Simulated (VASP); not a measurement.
# Ti4S in VASP: relaxation of the atoms with PBE

Aim: the relaxation of the atoms of Ti4S with PBE.

Everything below comes from runs of VASP 6.6.1. Logs are shortened: lines on timing, memory, paths and dates and some standing lists are left out, and cuts for length are marked.

**1. The cell of the first run**

The cell holds a slab with vacuum, 5 atoms: a = 3.255 Å, b = 3.255 Å, c = 20.179 Å, α = 90.00°, β = 90.00°, γ = 90.00°.

**2. Relaxation of the atoms, PBE**

Contents of INCAR:

```
SYSTEM = Ti4S
PREC     = Accurate       ! precision mode
ENCUT    = 520            ! plane-wave cutoff, eV
EDIFF    = 1E-6           ! SCF threshold, eV
ISMEAR   = 0              ! smearing method
SIGMA    = 0.1            ! smearing width, eV
LREAL    = .FALSE.        ! projectors in reciprocal space
LASPH    = .TRUE.         ! aspherical terms in the spheres
NELM     = 80             ! most SCF steps
ALGO     = Normal         ! electronic algorithm
ISIF     = 2              ! what is computed and relaxed
LWAVE    = .FALSE.        ! write WAVECAR
LCHARG   = .FALSE.        ! write CHGCAR
LDIPOL   = .TRUE.       
IDIPOL   = 3            
DIPOL    = 0.5 0.5 0.365
GGA      = PE             ! functional
IBRION   = 2              ! ionic algorithm
NSW      = 36             ! ionic steps
EDIFFG   = -0.025         ! ionic threshold
```

Contents of KPOINTS:

```
Automatic mesh
0
G
  8 8 1
  0 0 0
```

Contents of POSCAR:

```
Ti4S
1.0
    3.2553359259      0.0000000000      0.0000000000
    0.0000000000      3.2553359259      0.0000000000
    0.0000000000      0.0000000000     20.1793674375
Ti S
4 1
Selective dynamics
Direct
    0.5000000000      0.5000000000      0.1982222690  F F F
    0.0000000000      0.0000000000      0.2788822782  F F F
    0.5000000000      0.5000000000      0.3551865247  F F F
    0.0000000000      0.0000000000      0.4301109767  F F F
    0.0000000000      0.0000000000      0.5619287856  F F T
```

Potentials or basis: VASP PAW PBE potentials, release 64 (Ti_sv, S).

Started as:

```
> cat potpaw_PBE.64/Ti_sv/POTCAR potpaw_PBE.64/S/POTCAR > POTCAR
> mpirun -np 1 vasp_std > vasp.out
```

OUTCAR:

```text
SYSTEM = Ti4S
   PREC = Accurate
   ENCUT = 520
   EDIFF = 1E-6
   ISMEAR = 0
   LREAL = .FALSE.
   LASPH = .TRUE.
   NELM = 80
   ISIF = 2
   GGA = PE
   IBRION = 2
   NSW = 36
   EDIFFG = -0.025

 ion  position               nearest neighbor table
   1  0.500  0.500  0.198-   2 2.82   2 2.82   2 2.82   2 2.82
   2  0.000  0.000  0.279-   3 2.77   3 2.77   3 2.77   3 2.77   1 2.82   1 2.82   1 2.82   1 2.82

   3  0.500  0.500  0.355-   4 2.75   4 2.75   4 2.75   4 2.75   2 2.77   2 2.77   2 2.77   2 2.77

   4  0.000  0.000  0.430-   5 2.66   3 2.75   3 2.75   3 2.75   3 2.75
   5  0.000  0.000  0.562-   4 2.66

  LATTYP: Found a simple tetragonal cell.
 ALAT       =     3.2553359259
 C/A-ratio  =     6.1988587036

  Lattice vectors:

 A1 = (   3.2553359259,   0.0000000000,   0.0000000000)
 A2 = (   0.0000000000,   3.2553359259,   0.0000000000)
 A3 = (   0.0000000000,   0.0000000000,  20.1793674375)

Analysis of symmetry for initial positions (statically):
=====================================================================
 Subroutine PRICEL returns:
 Original cell was already a primitive cell.

 Routine SETGRP: Setting up the symmetry group for a
 simple tetragonal supercell.

 Subroutine GETGRP returns: Found  8 space group operations
 (whereof  8 operations were pure point group operations)
 out of a pool of 16 trial point group operations.

The static configuration has the point symmetry C_4v.

Analysis of symmetry for dynamics (positions and initial velocities):
=====================================================================
 Subroutine PRICEL returns:
 Original cell was already a primitive cell.

 Routine SETGRP: Setting up the symmetry group for a
 simple tetragonal supercell.

 Subroutine GETGRP returns: Found  8 space group operations
 (whereof  8 operations were pure point group operations)
 out of a pool of 16 trial point group operations.

The dynamic configuration has the point symmetry C_4v.

Analysis of constrained symmetry for selective dynamics:
=====================================================================
 Subroutine PRICEL returns:
 Original cell was already a primitive cell.

 Routine SETGRP: Setting up the symmetry group for a
 simple tetragonal supercell.

 Subroutine GETGRP returns: Found  8 space group operations
 (whereof  8 operations were pure point group operations)
 out of a pool of 16 trial point group operations.

The constrained configuration has the point symmetry C_4v.

 Subroutine INISYM returns: Found  8 space group operations
 (whereof  8 operations are pure point group operations),
 and found     1 'primitive' translations

----------------------------------------------------------------------------------------

                                     Primitive cell

  volume of cell :     213.8450

  direct lattice vectors                    reciprocal lattice vectors
     3.255335926  0.000000000  0.000000000     0.307187959  0.000000000  0.000000000
     0.000000000  3.255335926  0.000000000     0.000000000  0.307187959  0.000000000
     0.000000000  0.000000000 20.179367438     0.000000000  0.000000000  0.049555567

  length of vectors
     3.255335926  3.255335926 20.179367438     0.307187959  0.307187959  0.049555567

  position of ions in fractional coordinates (direct lattice)
     0.500000000  0.500000000  0.198222269
     0.000000000  0.000000000  0.278882278
     0.500000000  0.500000000  0.355186525
     0.000000000  0.000000000  0.430110977
     0.000000000  0.000000000  0.561928786

  ion indices of the primitive-cell ions
   primitive index   ion index
                 1           1
                 2           2
[... 24 lines left out ...]

 Subroutine IBZKPT returns following result:
 ===========================================

 Found     15 irreducible k-points:

 Following reciprocal coordinates:
            Coordinates               Weight
  0.000000  0.000000  0.000000      1.000000
  0.125000  0.000000  0.000000      4.000000
  0.250000  0.000000  0.000000      4.000000
  0.375000  0.000000  0.000000      4.000000
  0.500000  0.000000  0.000000      2.000000
  0.125000  0.125000  0.000000      4.000000
  0.250000  0.125000  0.000000      8.000000
  0.375000  0.125000  0.000000      8.000000
  0.500000  0.125000  0.000000      4.000000
  0.250000  0.250000  0.000000      4.000000
  0.375000  0.250000  0.000000      8.000000
  0.500000  0.250000  0.000000      4.000000
  0.375000  0.375000  0.000000      4.000000
  0.500000  0.375000  0.000000      4.000000
  0.500000  0.500000  0.000000      1.000000
   k-points           NKPTS =     15   k-points in BZ     NKDIM =     15   number of bands    NBANDS=     32
   number of dos      NEDOS =    301   number of ions     NIONS =      5
   total plane-waves  NPLWV =  86400
   dimension x,y,z NGX =    24 NGY =   24 NGZ =  150
   dimension x,y,z NGXF=    48 NGYF=   48 NGZF=  300
   ions per type =               4   1
   NGX,Y,Z   is equivalent  to a cutoff of  12.26, 12.26, 12.36 a.u.
   NGXF,Y,Z  is equivalent  to a cutoff of  24.51, 24.51, 24.72 a.u.
 SYSTEM =  Ti4S
   PREC   = accura    normal or accurate (medium, high low for compatibility)
   ISTART =      0    job   : 0-new  1-cont  2-samecut
   ICHARG =      2    charge: 1-file 2-atom 10-const
   ISPIN  =      1    spin polarized calculation?
   LNONCOLLINEAR =      F non collinear calculations
   LSORBIT =      F    spin-orbit coupling
   LASPH  =      T    aspherical Exc in radial PAW
   ENCUT  =  520.0 eV  38.22 Ry    6.18 a.u.   6.05  6.05 37.52*2*pi/ulx,y,z
   NELM   =     80;   NELMIN=  2; NELMDL= -5     # of ELM steps
   EDIFF  = 0.1E-05   stopping-criterion for ELM
   LREAL  =      F    real-space projection
   EDIFFG = -.3E-01   stopping-criterion for IOM
   NSW    =     36    number of steps for IOM
   IBRION =      2    ionic relax: 0-MD 1-quasi-New 2-CG
   NFREE  =      1    steps in history (QN), initial steepest desc. (CG)
   ISIF   =      2    stress and relaxation
   ISYM   =      2    0-nonsym 1-usesym 2-fastsym
   POTIM  = 0.5000    time-step for ionic-motion
   TEBEG  =    0.0;   TEEND  =   0.0 temperature during run
   PSTRESS=    0.0 pullay stress
   NELECT =      54.0000    total number of electrons
   NUPDOWN=      -1.0000    fix difference up-down
   EMIN   =  10.00;   EMAX   =-10.00  energy-range for DOS
   EFERMI =   0.00;   METHOD = LEGACY
   ISMEAR =     0;   SIGMA  =   0.10  broadening in eV -4-tet -1-fermi 0-gaus
   EFERMI_NEDOS =   21; number of points for ismear=-14 and -15
   IALGO  =     38    algorithm
   IMIX   =      4    mixing-type and parameters
     AMIX     =   0.40;   BMIX     =  1.00
     AMIX_MAG =   1.60;   BMIX_MAG =  1.00
  volume/ion in A,a.u.               =      42.77       288.62
  Fermi-wavevector in a.u.,A,eV,Ry     =   1.034760  1.955413 14.568147  1.070729
  Thomas-Fermi vector in A             =   2.169071
   LORBIT       =      0    0 simple, 1 ext, 2 COOP (PROOUT), +10 PAW based schemes
   GGA     = PE    functional components
   LHFCALC =     F    Hartree Fock is set to
   AEXX    =    0.0000 exact exchange contribution
   IVDW    =     0    specifies the selected vdW correction
   LEPSILON=     F    determine dielectric tensor
   LRPA    =     F    only Hartree local field effects (RPA)
 conjugate gradient relaxation of ions
 non-spin polarized calculation
 Gauss-broadening in eV      SIGMA  =   0.10
  energy-cutoff  :      520.00
  volume of cell :      213.85
 maximum number of plane-waves:      5808
   NGX = 13   NGY = 13   NGZ = 75

--------------------------------------- Ionic step        1  -------------------------------------------

 number of electron      54.0000022 magnetization

 Free energy of the ion-electron system (eV)
  ---------------------------------------------------
  ext. energy  EPLUGINS =         0.00000000
  ---------------------------------------------------
  free energy    TOTEN  =       -32.87978558 eV

  energy without entropy =      -32.82491049  energy(sigma->0) =      -32.85234804

------------------------ aborting loop because EDIFF is reached ----------------------------------------

  FORCE on cell =-STRESS in cart. coord.  units (eV):
  Direction    XX          YY          ZZ          XY          YZ          ZX
  --------------------------------------------------------------------------------------
  -------------------------------------------------------------------------------------
  Total       -3.8782543     -3.8782543     -4.8998140      0.0000000      0.0000000      0.0000000
  in kB      -29.0567942    -29.0567942    -36.7105596      0.0000000      0.0000000      0.0000000
  external PRESSURE =     -31.6080493 kB  Pullay stress =       0.0000000 kB
[... 137 lines left out ...]
  FREE ENERGIE OF THE ION-ELECTRON SYSTEM (eV)
  ---------------------------------------------------
  free  energy   TOTEN  =       -32.2746038509 eV

  energy  without entropy=      -32.2162932116  energy(sigma->0) =      -32.24544853

 dipolmoment           0.000000      0.000000     -0.400852 electrons x Angstroem

--------------------------------------- Ionic step        5  -------------------------------------------

 number of electron      54.0000020 magnetization

------------------------ aborting loop because EDIFF is reached ----------------------------------------
[... 73 lines left out ...]
--------------------------------------- Ionic step        7  -------------------------------------------

 number of electron      54.0000020 magnetization

 dipolmoment           0.000000      0.000000      0.187529 electrons x Angstroem

 Free energy of the ion-electron system (eV)
  ---------------------------------------------------
  ext. energy  EPLUGINS =         0.00000000
  ---------------------------------------------------
  free energy    TOTEN  =       -33.43544535 eV

  energy without entropy =      -33.37865524  energy(sigma->0) =      -33.40705029

 E-fermi :   0.2641     XC(G=0):  -5.5663

 val. band max:        0.2611693008   @ k =   0.3750   0.0000   0.0000
 cond. band min:       0.2746637014   @ k =   0.2500   0.2500   0.0000
 fundamental gap:      0.0134944005
 Fermi energy:         0.2640597878

 k-point     1 :       0.0000    0.0000    0.0000
  band No.  band energies     occupation
      1     -56.8406      2.00000
      2     -56.2309      2.00000
      3     -56.1036      2.00000
      4     -55.8768      2.00000
      5     -33.1924      2.00000
      6     -32.9963      2.00000
[... 514 lines left out ...]
     31       2.2351      0.00000
     32       2.2351      0.00000

------------------------ aborting loop because EDIFF is reached ----------------------------------------

 vacuum level on the upper side and lower side of the slab       (xc-potential included)         1.450        -1.799

  FORCE on cell =-STRESS in cart. coord.  units (eV):
  Direction    XX          YY          ZZ          XY          YZ          ZX
  --------------------------------------------------------------------------------------
  -------------------------------------------------------------------------------------
  Total       -1.8075767     -1.8075767      0.2286477      0.0000000      0.0000000      0.0000000
  in kB      -13.5427899    -13.5427899      1.7130822      0.0000000      0.0000000      0.0000000
  external PRESSURE =      -8.4574992 kB  Pullay stress =       0.0000000 kB
[... 20 lines left out ...]
  FREE ENERGIE OF THE ION-ELECTRON SYSTEM (eV)
  ---------------------------------------------------
  free  energy   TOTEN  =       -33.4354453451 eV

  energy  without entropy=      -33.3786552449  energy(sigma->0) =      -33.40705029

 reached required accuracy - stopping structural energy minimisation

 vacuum level on the upper side and lower side of the slab         6.639         3.249
```

Run time: 14 min. Hardware: 1 thread of Intel Xeon Platinum 8488C (Sapphire Rapids), shared host; peak memory 0.33 GiB.

What came out:

```
Free energy               : -33.4354 eV
Energy gained by relaxing : 111.1 meV/atom
Ionic steps               : 7
Band gap on the k mesh    : zero (band 27 reaches 0.45 eV, above the bottom of band 28 at -0.07 eV)
```

The path:
```csv
step,energy change (eV),largest force on free atoms (eV/Å),pressure (GPa)
1,0.0000,1.6864,-3.16
2,-0.1366,1.6619,-2.94
3,-0.4867,0.9889,-1.83
4,0.6052,8.9579,4.52
5,-0.5273,0.6724,-1.50
6,-0.5546,0.1451,-0.69
7,-0.5557,0.0173,-0.85
```

Final structure:
```xyz
5
Lattice="3.2553 0.0000 0.0000 0.0000 3.2553 0.0000 0.0000 0.0000 20.1794" Properties=species:S:1:pos:R:3 pbc="T T T"
Ti    1.6277    1.6277    4.0000
Ti    0.0000    0.0000    5.6277
Ti    1.6277    1.6277    7.1674
Ti    0.0000    0.0000    8.6794
S     0.0000    0.0000   10.8865
```
